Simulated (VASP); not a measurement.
# La12Sb4O11 (a cell with a defect) in VASP: further runs

La12Sb4O11 (a cell with a defect) is run at these levels: r2SCAN; tasks: single point.

Program: VASP 6.6.1. These are calculated values, not measurements. Logs are shortened: lines on timing, memory, paths and dates and some standing lists are left out, and cuts for length are marked.

**1. The cell of the first run**

The cell holds a defect, 27 atoms: a = 8.247 Å, b = 7.247 Å, c = 11.102 Å, α = 81.94°, β = 79.30°, γ = 73.47°.

**2. Single point, r2SCAN**

Contents of POSCAR:

```
La12Sb4O11
1.0
    0.0000000000     -8.2470808700      0.0000000000
   -6.9476323700     -2.0617702200      0.0027968600
   -1.0170352400     -2.0617702200    -10.8609003700
La Sb O
12 4 11
Direct
    0.1832557754      0.2696004117      0.9377270473
    0.3101713919      0.7417600661      0.0632542032
    0.1823321645      0.8557622467      0.4032077727
    0.3106140280      0.1553418391      0.5954493872
    0.4079605450      0.6199339929      0.7010499691
    0.0948837148      0.3922164384      0.2867682115
    0.7037553566      0.2809789198      0.9524338228
    0.8028299688      0.7112361695      0.0495180151
    0.6903641856      0.8569368816      0.3935641233
    0.8067227112      0.1477497395      0.6051787616
    0.9081735050      0.6060198340      0.7067591720
    0.5855313987      0.4008808144      0.2938339455
    0.4401522566      0.0637555510      0.1912547988
    0.0602430077      0.9347294005      0.8122921679
    0.9407537842      0.0645994829      0.1752756780
    0.5549027292      0.9404668075      0.8247416926
    0.1956578534      0.5066783875      0.0410033324
    0.2772314247      0.5761176206      0.3025200682
    0.2204983149      0.4304135210      0.7027721963
    0.4174887282      0.8035126996      0.5185544587
    0.0784747240      0.2022394673      0.4813486412
    0.9018198340      0.4661811237      0.9145454341
    0.5928380837      0.5329301254      0.0827841616
    0.7907868834      0.5759539230      0.2859309778
    0.7031076578      0.4279849787      0.7163672209
    0.9088704828      0.8178715932      0.5155876844
    0.5849625460      0.1904275397      0.4865686471
```

Contents of INCAR.step1:

```
PREC = Accurate
ENCUT = 520
ISMEAR = -1
SIGMA = 0.01
LREAL = Auto
LASPH = T
NELM = 80
NBANDS = 128
NELECT = 216.0
GGA = PE
ALGO = Normal
EDIFF = 1E-4
LWAVE = T
LCHARG = F
```

Contents of INCAR.step2:

```
PREC = Accurate
ENCUT = 520
EDIFF = 1E-7
ISMEAR = -1
SIGMA = 0.01
LREAL = Auto
LASPH = T
NELM = 80
ALGO = Normal
ISIF = 2
LWAVE = F
LCHARG = T
METAGGA = R2SCAN
LMIXTAU = T
LELF = T
LVHAR = T
NBANDS = 128
NELECT = 216.0
ISTART = 1
```

Contents of KPOINTS:

```
regular mesh
0
Gamma
  1 1 1
```

Potentials or basis: VASP PAW PBE potentials, release 64 (La, Sb, O).

Command:

```console
cat potpaw_PBE.64/La/POTCAR potpaw_PBE.64/Sb/POTCAR potpaw_PBE.64/O/POTCAR > POTCAR
cp INCAR.step1 INCAR
mpirun -np 1 vasp_gam > vasp.out
cp INCAR.step2 INCAR
mpirun -np 1 vasp_gam > vasp.out
```

OUTCAR:

```text
PREC = Accurate
   ENCUT = 520
   EDIFF = 1E-7
   ISMEAR = -1
   LREAL = Auto
   LASPH = T
   NELM = 80
   ISIF = 2
   METAGGA = R2SCAN
   NELECT = 216.0
   ISTART = 1

 ion  position               nearest neighbor table
   1  0.183  0.270  0.938-  17 2.23  22 2.39  19 2.70  14 3.43  15 3.43  16 3.45  13 3.72
   2  0.310  0.742  0.063-  17 2.23  23 2.42  18 2.76  13 3.40  15 3.41  16 3.43  14 3.66
   3  0.182  0.856  0.403-  18 2.32  20 2.43  26 2.44  21 2.63  13 3.36  15 3.43
   4  0.311  0.155  0.595-  19 2.33  21 2.41  27 2.42  20 2.66  14 3.40  16 3.46
   5  0.408  0.620  0.701-  20 2.26  19 2.34  25 2.46  14 3.27  16 3.44
   6  0.095  0.392  0.287-  18 2.32  21 2.40  24 2.48  17 2.78  13 3.26  15 3.45
   7  0.704  0.281  0.952-  22 2.34  23 2.36  25 2.69  15 3.37  14 3.54  13 3.59  16 3.60
   8  0.803  0.711  0.050-  22 2.35  23 2.39  24 2.66  16 3.46  14 3.57  13 3.60  15 3.61
   9  0.690  0.857  0.394-  24 2.37  26 2.38  20 2.51  27 2.61  13 3.25  15 3.36
  10  0.807  0.148  0.605-  27 2.37  25 2.39  21 2.51  26 2.57  14 3.32  16 3.37
  11  0.908  0.606  0.707-  25 2.38  22 2.38  26 2.44  19 2.52  16 3.40  14 3.41
  12  0.586  0.401  0.294-  24 2.37  23 2.40  27 2.45  18 2.49  13 3.41  15 3.41
  13  0.440  0.064  0.191-   9 3.25   6 3.26   3 3.36   2 3.40  12 3.41   7 3.59   8 3.60   1 3.72

  14  0.060  0.935  0.812-   5 3.27  10 3.32   4 3.40  11 3.41   1 3.43   7 3.54   8 3.57   2 3.66

  15  0.941  0.065  0.175-   9 3.36   7 3.37   2 3.41  12 3.41   3 3.43   1 3.43   6 3.45   8 3.61

  16  0.555  0.940  0.825-  10 3.37  11 3.40   2 3.43   5 3.44   1 3.45   8 3.46   4 3.46   7 3.60

  17  0.196  0.507  0.041-   1 2.23   2 2.23   6 2.78
  18  0.277  0.576  0.303-   6 2.32   3 2.32  12 2.49   2 2.76
  19  0.220  0.430  0.703-   4 2.33   5 2.34  11 2.52   1 2.70
  20  0.417  0.804  0.519-   5 2.26   3 2.43   9 2.51   4 2.66
  21  0.078  0.202  0.481-   6 2.40   4 2.41  10 2.51   3 2.63
  22  0.902  0.466  0.915-   7 2.34   8 2.35  11 2.38   1 2.39
  23  0.593  0.533  0.083-   7 2.36   8 2.39  12 2.40   2 2.42
  24  0.791  0.576  0.286-   9 2.37  12 2.37   6 2.48   8 2.66
  25  0.703  0.428  0.716-  11 2.38  10 2.39   5 2.46   7 2.69
  26  0.909  0.818  0.516-   9 2.38   3 2.44  11 2.44  10 2.57
  27  0.585  0.190  0.487-  10 2.37   4 2.42  12 2.45   9 2.61

  Warning from LATTYP: Got some problem with cell dimensions!
  Tried to take original basis but could not verify dimensions!
  LATTYP: Found a triclinic cell.
 ALAT       =     7.2471028564
 B/A-ratio  =     2.3424362681
 C/A-ratio  =     4.3578182318
 COS(alpha) =     0.0059123773
 COS(beta)  =     0.6318633795
 COS(gamma) =     0.7620710328

  Lattice vectors:

 A1 = (   6.9476323700,   2.0617702200,  -0.0027968600)
 A2 = (  12.8782295000,   2.0617702200, -10.8664940900)
 A3 = (  15.9293352200,  16.4941617500,  21.7162070200)

Analysis of symmetry for initial positions (statically):
=====================================================================
 Subroutine PRICEL returns:
 Original cell was already a primitive cell.

 Routine SETGRP: Setting up the symmetry group for a
 triclinic supercell.

 Subroutine GETGRP returns: Found  1 space group operations
 (whereof  1 operations were pure point group operations)
 out of a pool of  2 trial point group operations.

The static configuration has the point symmetry C_1 .

Analysis of symmetry for dynamics (positions and initial velocities):
=====================================================================
 Subroutine PRICEL returns:
 Original cell was already a primitive cell.

 Routine SETGRP: Setting up the symmetry group for a
 triclinic supercell.

 Subroutine GETGRP returns: Found  1 space group operations
 (whereof  1 operations were pure point group operations)
 out of a pool of  2 trial point group operations.

The dynamic configuration has the point symmetry C_1 .

 Subroutine INISYM returns: Found  1 space group operations
 (whereof  1 operations are pure point group operations),
 and found     1 'primitive' translations

----------------------------------------------------------------------------------------

                                     Primitive cell

  volume of cell :     622.3279

  direct lattice vectors                    reciprocal lattice vectors
     0.000000000 -8.247080870  0.000000000     0.035991391 -0.121255025  0.019648048
    -6.947632370 -2.061770220  0.002796860    -0.143928500  0.000000000  0.013477737
    -1.017035240 -2.061770220-10.860900370    -0.000037064  0.000000000 -0.092069927

  length of vectors
     8.247080870  7.247102856 11.101550070     0.128000809  0.144558163  0.092069935

  position of ions in fractional coordinates (direct lattice)
     0.183255775  0.269600412  0.937727047
     0.310171392  0.741760066  0.063254203
     0.182332164  0.855762247  0.403207773
     0.310614028  0.155341839  0.595449387
     0.407960545  0.619933993  0.701049969
     0.094883715  0.392216438  0.286768211
[... 19 lines left out ...]
     0.908870483  0.817871593  0.515587684
     0.584962546  0.190427540  0.486568647

  ion indices of the primitive-cell ions
   primitive index   ion index
                 1           1
                 2           2
                 3           3
                 4           4
                 5           5
                 6           6
[... 19 lines left out ...]
                26          26
                27          27

----------------------------------------------------------------------------------------

 KPOINTS: regular mesh

Automatic generation of k-mesh.
 Grid dimensions read from file:
 generate k-points for:    1    1    1

 Generating k-lattice:

  Cartesian coordinates                     Fractional coordinates (reciprocal lattice)
     0.035991391 -0.121255025  0.019648048     1.000000000 -0.000000000 -0.000000000
    -0.143928500  0.000000000  0.013477737     0.000000000  1.000000000  0.000000000
    -0.000037064  0.000000000 -0.092069927     0.000000000  0.000000000  1.000000000

  Length of vectors
     0.128000809  0.144558163  0.092069935

  Shift w.r.t. Gamma in fractional coordinates (k-lattice)
     0.000000000  0.000000000  0.000000000

 Subroutine IBZKPT returns following result:
 ===========================================

 Found      1 irreducible k-points:

 Following reciprocal coordinates:
            Coordinates               Weight
  0.000000  0.000000  0.000000      1.000000
   k-points           NKPTS =      1   k-points in BZ     NKDIM =      1   number of bands    NBANDS=    128
   number of dos      NEDOS =    301   number of ions     NIONS =     27
   total plane-waves  NPLWV = 290304
   dimension x,y,z NGX =    64 NGY =   54 NGZ =   84
   dimension x,y,z NGXF=   128 NGYF=  108 NGZF=  168
   ions per type =              12   4  11
   NGX,Y,Z   is equivalent  to a cutoff of  12.90, 12.39, 12.58 a.u.
   NGXF,Y,Z  is equivalent  to a cutoff of  25.80, 24.77, 25.16 a.u.
 SYSTEM =  unknown system
   PREC   = accura    normal or accurate (medium, high low for compatibility)
   ISTART =      1    job   : 0-new  1-cont  2-samecut
   ICHARG =      0    charge: 1-file 2-atom 10-const
   ISPIN  =      1    spin polarized calculation?
   LNONCOLLINEAR =      F non collinear calculations
   LSORBIT =      F    spin-orbit coupling
   LASPH  =      T    aspherical Exc in radial PAW
   ENCUT  =  520.0 eV  38.22 Ry    6.18 a.u.  15.33 13.47 20.64*2*pi/ulx,y,z
   NELM   =     80;   NELMIN=  2; NELMDL=  0     # of ELM steps
   EDIFF  = 0.1E-06   stopping-criterion for ELM
   LREAL  =      T    real-space projection
   EDIFFG = 0.1E-05   stopping-criterion for IOM
   NSW    =      0    number of steps for IOM
   IBRION =     -1    ionic relax: 0-MD 1-quasi-New 2-CG
   NFREE  =      0    steps in history (QN), initial steepest desc. (CG)
   ISIF   =      2    stress and relaxation
   ISYM   =      2    0-nonsym 1-usesym 2-fastsym
   POTIM  = 0.5000    time-step for ionic-motion
   TEBEG  =    0.0;   TEEND  =   0.0 temperature during run
   PSTRESS=    0.0 pullay stress
   NELECT =     216.0000    total number of electrons
   NUPDOWN=      -1.0000    fix difference up-down
   EMIN   =  10.00;   EMAX   =-10.00  energy-range for DOS
   EFERMI =   0.00;   METHOD = LEGACY
   ISMEAR =    -1;   SIGMA  =   0.01  broadening in eV -4-tet -1-fermi 0-gaus
   EFERMI_NEDOS =   21; number of points for ismear=-14 and -15
   IALGO  =     38    algorithm
   IMIX   =      4    mixing-type and parameters
     AMIX     =   0.40;   BMIX     =  1.00
     AMIX_MAG =   1.60;   BMIX_MAG =  1.00
  volume/ion in A,a.u.               =      23.05       155.54
  Fermi-wavevector in a.u.,A,eV,Ry     =   1.150499  2.174128 18.009330  1.323648
  Thomas-Fermi vector in A             =   2.287163
   LORBIT       =      0    0 simple, 1 ext, 2 COOP (PROOUT), +10 PAW based schemes
   METAGGA = R2SCAN    functional components
   LHFCALC =     F    Hartree Fock is set to
   AEXX    =    0.0000 exact exchange contribution
   IVDW    =     0    specifies the selected vdW correction
   LEPSILON=     F    determine dielectric tensor
   LRPA    =     F    only Hartree local field effects (RPA)
 non-spin polarized calculation
  energy-cutoff  :      520.00
  volume of cell :      622.33
 maximum number of plane-waves:      8395
 NGX is ok and might be reduce to    64
   NGX = 31   NGY = 27   NGZ = 41

 number of electron     215.9999999 magnetization

 Free energy of the ion-electron system (eV)
  ---------------------------------------------------
  ext. energy  EPLUGINS =         0.00000000
  ---------------------------------------------------
  free energy    TOTEN  =      -619.65655950 eV

  energy without entropy =     -619.65655950  energy(sigma->0) =     -619.65655950

 E-fermi :   7.7111     XC(G=0): -10.1697

 val. band max:        7.4578106073   @ k =   0.0000   0.0000   0.0000
 cond. band min:       8.2621537890   @ k =   0.0000   0.0000   0.0000
 fundamental gap:      0.8043431817
 Fermi energy:         7.7111039015

 k-point     1 :       0.0000    0.0000    0.0000
  band No.  band energies     occupation
      1     -26.3899      2.00000
      2     -26.3075      2.00000
      3     -26.2898      2.00000
      4     -26.1710      2.00000
      5     -26.1184      2.00000
      6     -26.1058      2.00000
[... 112 lines left out ...]
    119       9.4464      0.00000
    120       9.5613      0.00000
 [bands above 120 left out]

------------------------ aborting loop because EDIFF is reached ----------------------------------------

  FORCE on cell =-STRESS in cart. coord.  units (eV):
  Direction    XX          YY          ZZ          XY          YZ          ZX
  --------------------------------------------------------------------------------------
  -------------------------------------------------------------------------------------
  Total      -21.2332204    -16.2492657    -27.9534588     -0.5940118      3.7132196      0.0247631
  in kB      -54.6647248    -41.8335806    -71.9659149     -1.5292776      9.5596486      0.0637524
  external PRESSURE =     -56.1547401 kB  Pullay stress =       0.0000000 kB

 VOLUME and BASIS-vectors are now :
 -----------------------------------------------------------------------------
  energy-cutoff  :      520.00
  volume of cell :      622.33
      direct lattice vectors                 reciprocal lattice vectors
     0.000000000 -8.247080870  0.000000000     0.035991391 -0.121255025  0.019648048
    -6.947632370 -2.061770220  0.002796860    -0.143928500  0.000000000  0.013477737
    -1.017035240 -2.061770220-10.860900370    -0.000037064  0.000000000 -0.092069927

 POSITION                                       TOTAL-FORCE (eV/Angst)
 -----------------------------------------------------------------------------------
     -2.82679     -4.00056    -10.18381        -0.100089     -0.029390     -0.009184
     -5.21781     -4.21776     -0.68492         0.030156      0.027261      0.050904
     -6.35560     -4.09941     -4.37681        -0.049188     -0.006672      0.030221
     -1.68485     -4.10962     -6.46668        -0.029184      0.005807      0.028168
     -5.02007     -6.08805     -7.61230         0.001484     -0.070013      0.134183
     -3.01663     -2.18242     -3.11346        -0.037180     -0.036620      0.131734
[... 19 lines left out ...]
     -6.20664    -10.24482     -5.59746        -0.013897     -0.015865      0.005628
     -1.81788     -6.22004     -5.28404        -0.018370     -0.000935      0.015934
 -----------------------------------------------------------------------------------
    total drift:                                0.015815      0.020730     -0.006706

  FREE ENERGIE OF THE ION-ELECTRON SYSTEM (eV)
  ---------------------------------------------------
  free  energy   TOTEN  =      -619.6565595046 eV

  energy  without entropy=     -619.6565595046  energy(sigma->0) =     -619.65655950
```

Wall time 22 min (1 thread of Intel Xeon 6975P-C (Granite Rapids), shared host); peak memory 0.78 GiB.

Results:

| Item | Value |
| --- | --- |
| Free energy | -619.6566 eV |
| Largest force | 0.925 eV/Å |

Forces on the atoms (eV/Å):
```
La  -0.100 -0.029 -0.009
La   0.030  0.027  0.051
La  -0.049 -0.007  0.030
La  -0.029  0.006  0.028
La   0.001 -0.070  0.134
La  -0.037 -0.037  0.132
La   0.031 -0.100  0.012
La   0.131 -0.047  0.025
La   0.015 -0.025  0.039
La  -0.002 -0.025  0.038
La   0.026 -0.002 -0.012
La  -0.027 -0.009  0.041
Sb   0.047 -0.022  0.024
Sb   0.038 -0.071 -0.030
Sb   0.002 -0.022  0.031
Sb   0.000 -0.004  0.027
O   -0.110  0.558 -0.730
O   -0.020 -0.031 -0.028
O   -0.011 -0.050 -0.005
O   -0.013 -0.009  0.047
O    0.005 -0.022  0.021
O    0.050 -0.009  0.041
O    0.038  0.017  0.049
O    0.001  0.016 -0.014
O    0.015 -0.016  0.036
O   -0.014 -0.016  0.006
O   -0.018 -0.001  0.016
```

Caveat: the k points lie up to 0.91 Å⁻¹ apart; the cell carries a net charge on a neutralising background, which shifts energy and pressure; the cell is charged against a uniform background, so pressure and absolute levels hang on convention; the PAW data sets were made with another functional, which shifts forces and pressure a little; spin-orbit coupling is left out, which moves the levels of the heavy elements.

**3. Single point, r2SCAN**

Contents of POSCAR:

```
La12Sb4O11
1.0
    0.0000000000     -8.2470808700      0.0000000000
   -6.9476323700     -2.0617702200      0.0027968600
   -1.0170352400     -2.0617702200    -10.8609003700
La Sb O
12 4 11
Direct
    0.1852695292      0.2648355193      0.9380187978
    0.3120308600      0.7369511515      0.0637434398
    0.1847419003      0.8512266945      0.4058894393
    0.3130634739      0.1507370754      0.5981849910
    0.4004783490      0.6142863413      0.7146176476
    0.0874128679      0.3865923681      0.3002800075
    0.6925327809      0.2952444918      0.9519304482
    0.7915157198      0.7256165099      0.0488756392
    0.6886032189      0.8587764181      0.3961988169
    0.8049227292      0.1496327997      0.6078061926
    0.9097987543      0.6057666535      0.7074966147
    0.5871441234      0.4005099657      0.2946387557
    0.4351704419      0.0717964866      0.1890813593
    0.0551524438      0.9427249186      0.8100976319
    0.9404165730      0.0661290292      0.1766072690
    0.5546083661      0.9419619053      0.8260726303
    0.2994505969      0.4999202381     -0.0394549051
    0.2747861089      0.5762785384      0.2984022190
    0.2181415459      0.4302758991      0.6990507382
    0.4168226205      0.8042924846      0.5200355681
    0.0779071055      0.2029926846      0.4828067254
    0.9024015446      0.4736227046      0.9185704975
    0.5935630481      0.5403802179      0.0868199077
    0.7922233205      0.5784738081      0.2851234985
    0.7045910698      0.4306623830      0.7153646786
    0.9104110954      0.8161317197      0.5147450410
    0.5864330661      0.1887983961      0.4857758439
```

Contents of INCAR.step1:

```
PREC     = Accurate       # precision mode
ENCUT    = 520            # plane-wave cutoff, eV
ISMEAR   = -1             # smearing method
SIGMA    = 0.01           # smearing width, eV
LREAL    = Auto         
LASPH    = True           # aspherical terms in the spheres
NELM     = 100            # most SCF steps
NBANDS   = 128            # bands
NELECT   = 216.0        
GGA      = PE             # functional
ALGO     = Normal         # electronic algorithm
EDIFF    = 1E-4           # SCF threshold, eV
LWAVE    = True           # write WAVECAR
LCHARG   = False          # write CHGCAR
```

Contents of INCAR.step2:

```
PREC     = Accurate       # precision mode
ENCUT    = 520            # plane-wave cutoff, eV
EDIFF    = 1E-7           # SCF threshold, eV
ISMEAR   = -1             # smearing method
SIGMA    = 0.01           # smearing width, eV
LREAL    = Auto         
LASPH    = True           # aspherical terms in the spheres
NELM     = 100            # most SCF steps
ALGO     = Normal         # electronic algorithm
ISIF     = 2              # what is computed and relaxed
LWAVE    = False          # write WAVECAR
LCHARG   = True           # write CHGCAR
METAGGA  = R2SCAN         # meta-GGA
LMIXTAU  = True         
LELF     = True           # ELF
LVHAR    = True         
NBANDS   = 128            # bands
NELECT   = 216.0        
ISTART   = 1
```

Contents of KPOINTS:

```
Automatic mesh
0
Gamma
  1 1 1
```

Potentials or basis: VASP PAW PBE potentials, release 64 (La, Sb, O).

Command:

```console
cat potpaw_PBE.64/La/POTCAR potpaw_PBE.64/Sb/POTCAR potpaw_PBE.64/O/POTCAR > POTCAR
cp INCAR.step1 INCAR
mpirun -np 1 vasp_gam > vasp.out
cp INCAR.step2 INCAR
mpirun -np 1 vasp_gam > vasp.out
```

It took 12 min on 1 thread of Intel Xeon 6975P-C (Granite Rapids), shared host; peak memory 0.75 GiB.

Results (log left out):

```yaml
Free_energy: -619.6539 eV
Largest_force: 0.927 eV/Å
```

Forces in eV/Å, atoms in the order of the input:
```
La  -0.026 -0.018 -0.052
La   0.092  0.024  0.008
La   0.025 -0.006 -0.027
La   0.052  0.014 -0.028
La   0.033  0.040 -0.125
La  -0.001  0.078 -0.134
La  -0.139  0.037 -0.026
La  -0.031  0.096 -0.012
La   0.001  0.025 -0.033
La  -0.022  0.016 -0.039
La   0.037  0.010 -0.051
La  -0.025  0.001  0.010
Sb  -0.033  0.074  0.029
Sb  -0.043  0.022 -0.020
Sb  -0.005 -0.002 -0.024
Sb  -0.009  0.023 -0.035
O    0.108 -0.561  0.730
O    0.016  0.042  0.006
O    0.021  0.034  0.022
O   -0.008  0.025 -0.022
O    0.006  0.011 -0.045
O   -0.043 -0.021 -0.047
O   -0.042  0.013 -0.046
O   -0.011  0.018 -0.034
O    0.005 -0.015  0.016
O    0.024  0.002 -0.013
O    0.018  0.019 -0.006
```

Levels at points of the mesh, in eV from the Fermi level:
```csv
k point,band 105,band 106,band 107,band 108,band 109,band 110,band 111,band 112
"(0.00, 0.00, 0.00)",-1.17,-1.07,-0.32,-0.27,0.54,1.14,1.23,1.27
```

Caveat: the k points lie up to 0.91 Å⁻¹ apart; the cell carries a net charge on a neutralising background, which shifts energy and pressure; the cell is charged against a uniform background, so pressure and absolute levels hang on convention; the PAW data sets were made with another functional, which shifts forces and pressure a little; spin-orbit coupling is left out, which moves the levels of the heavy elements.
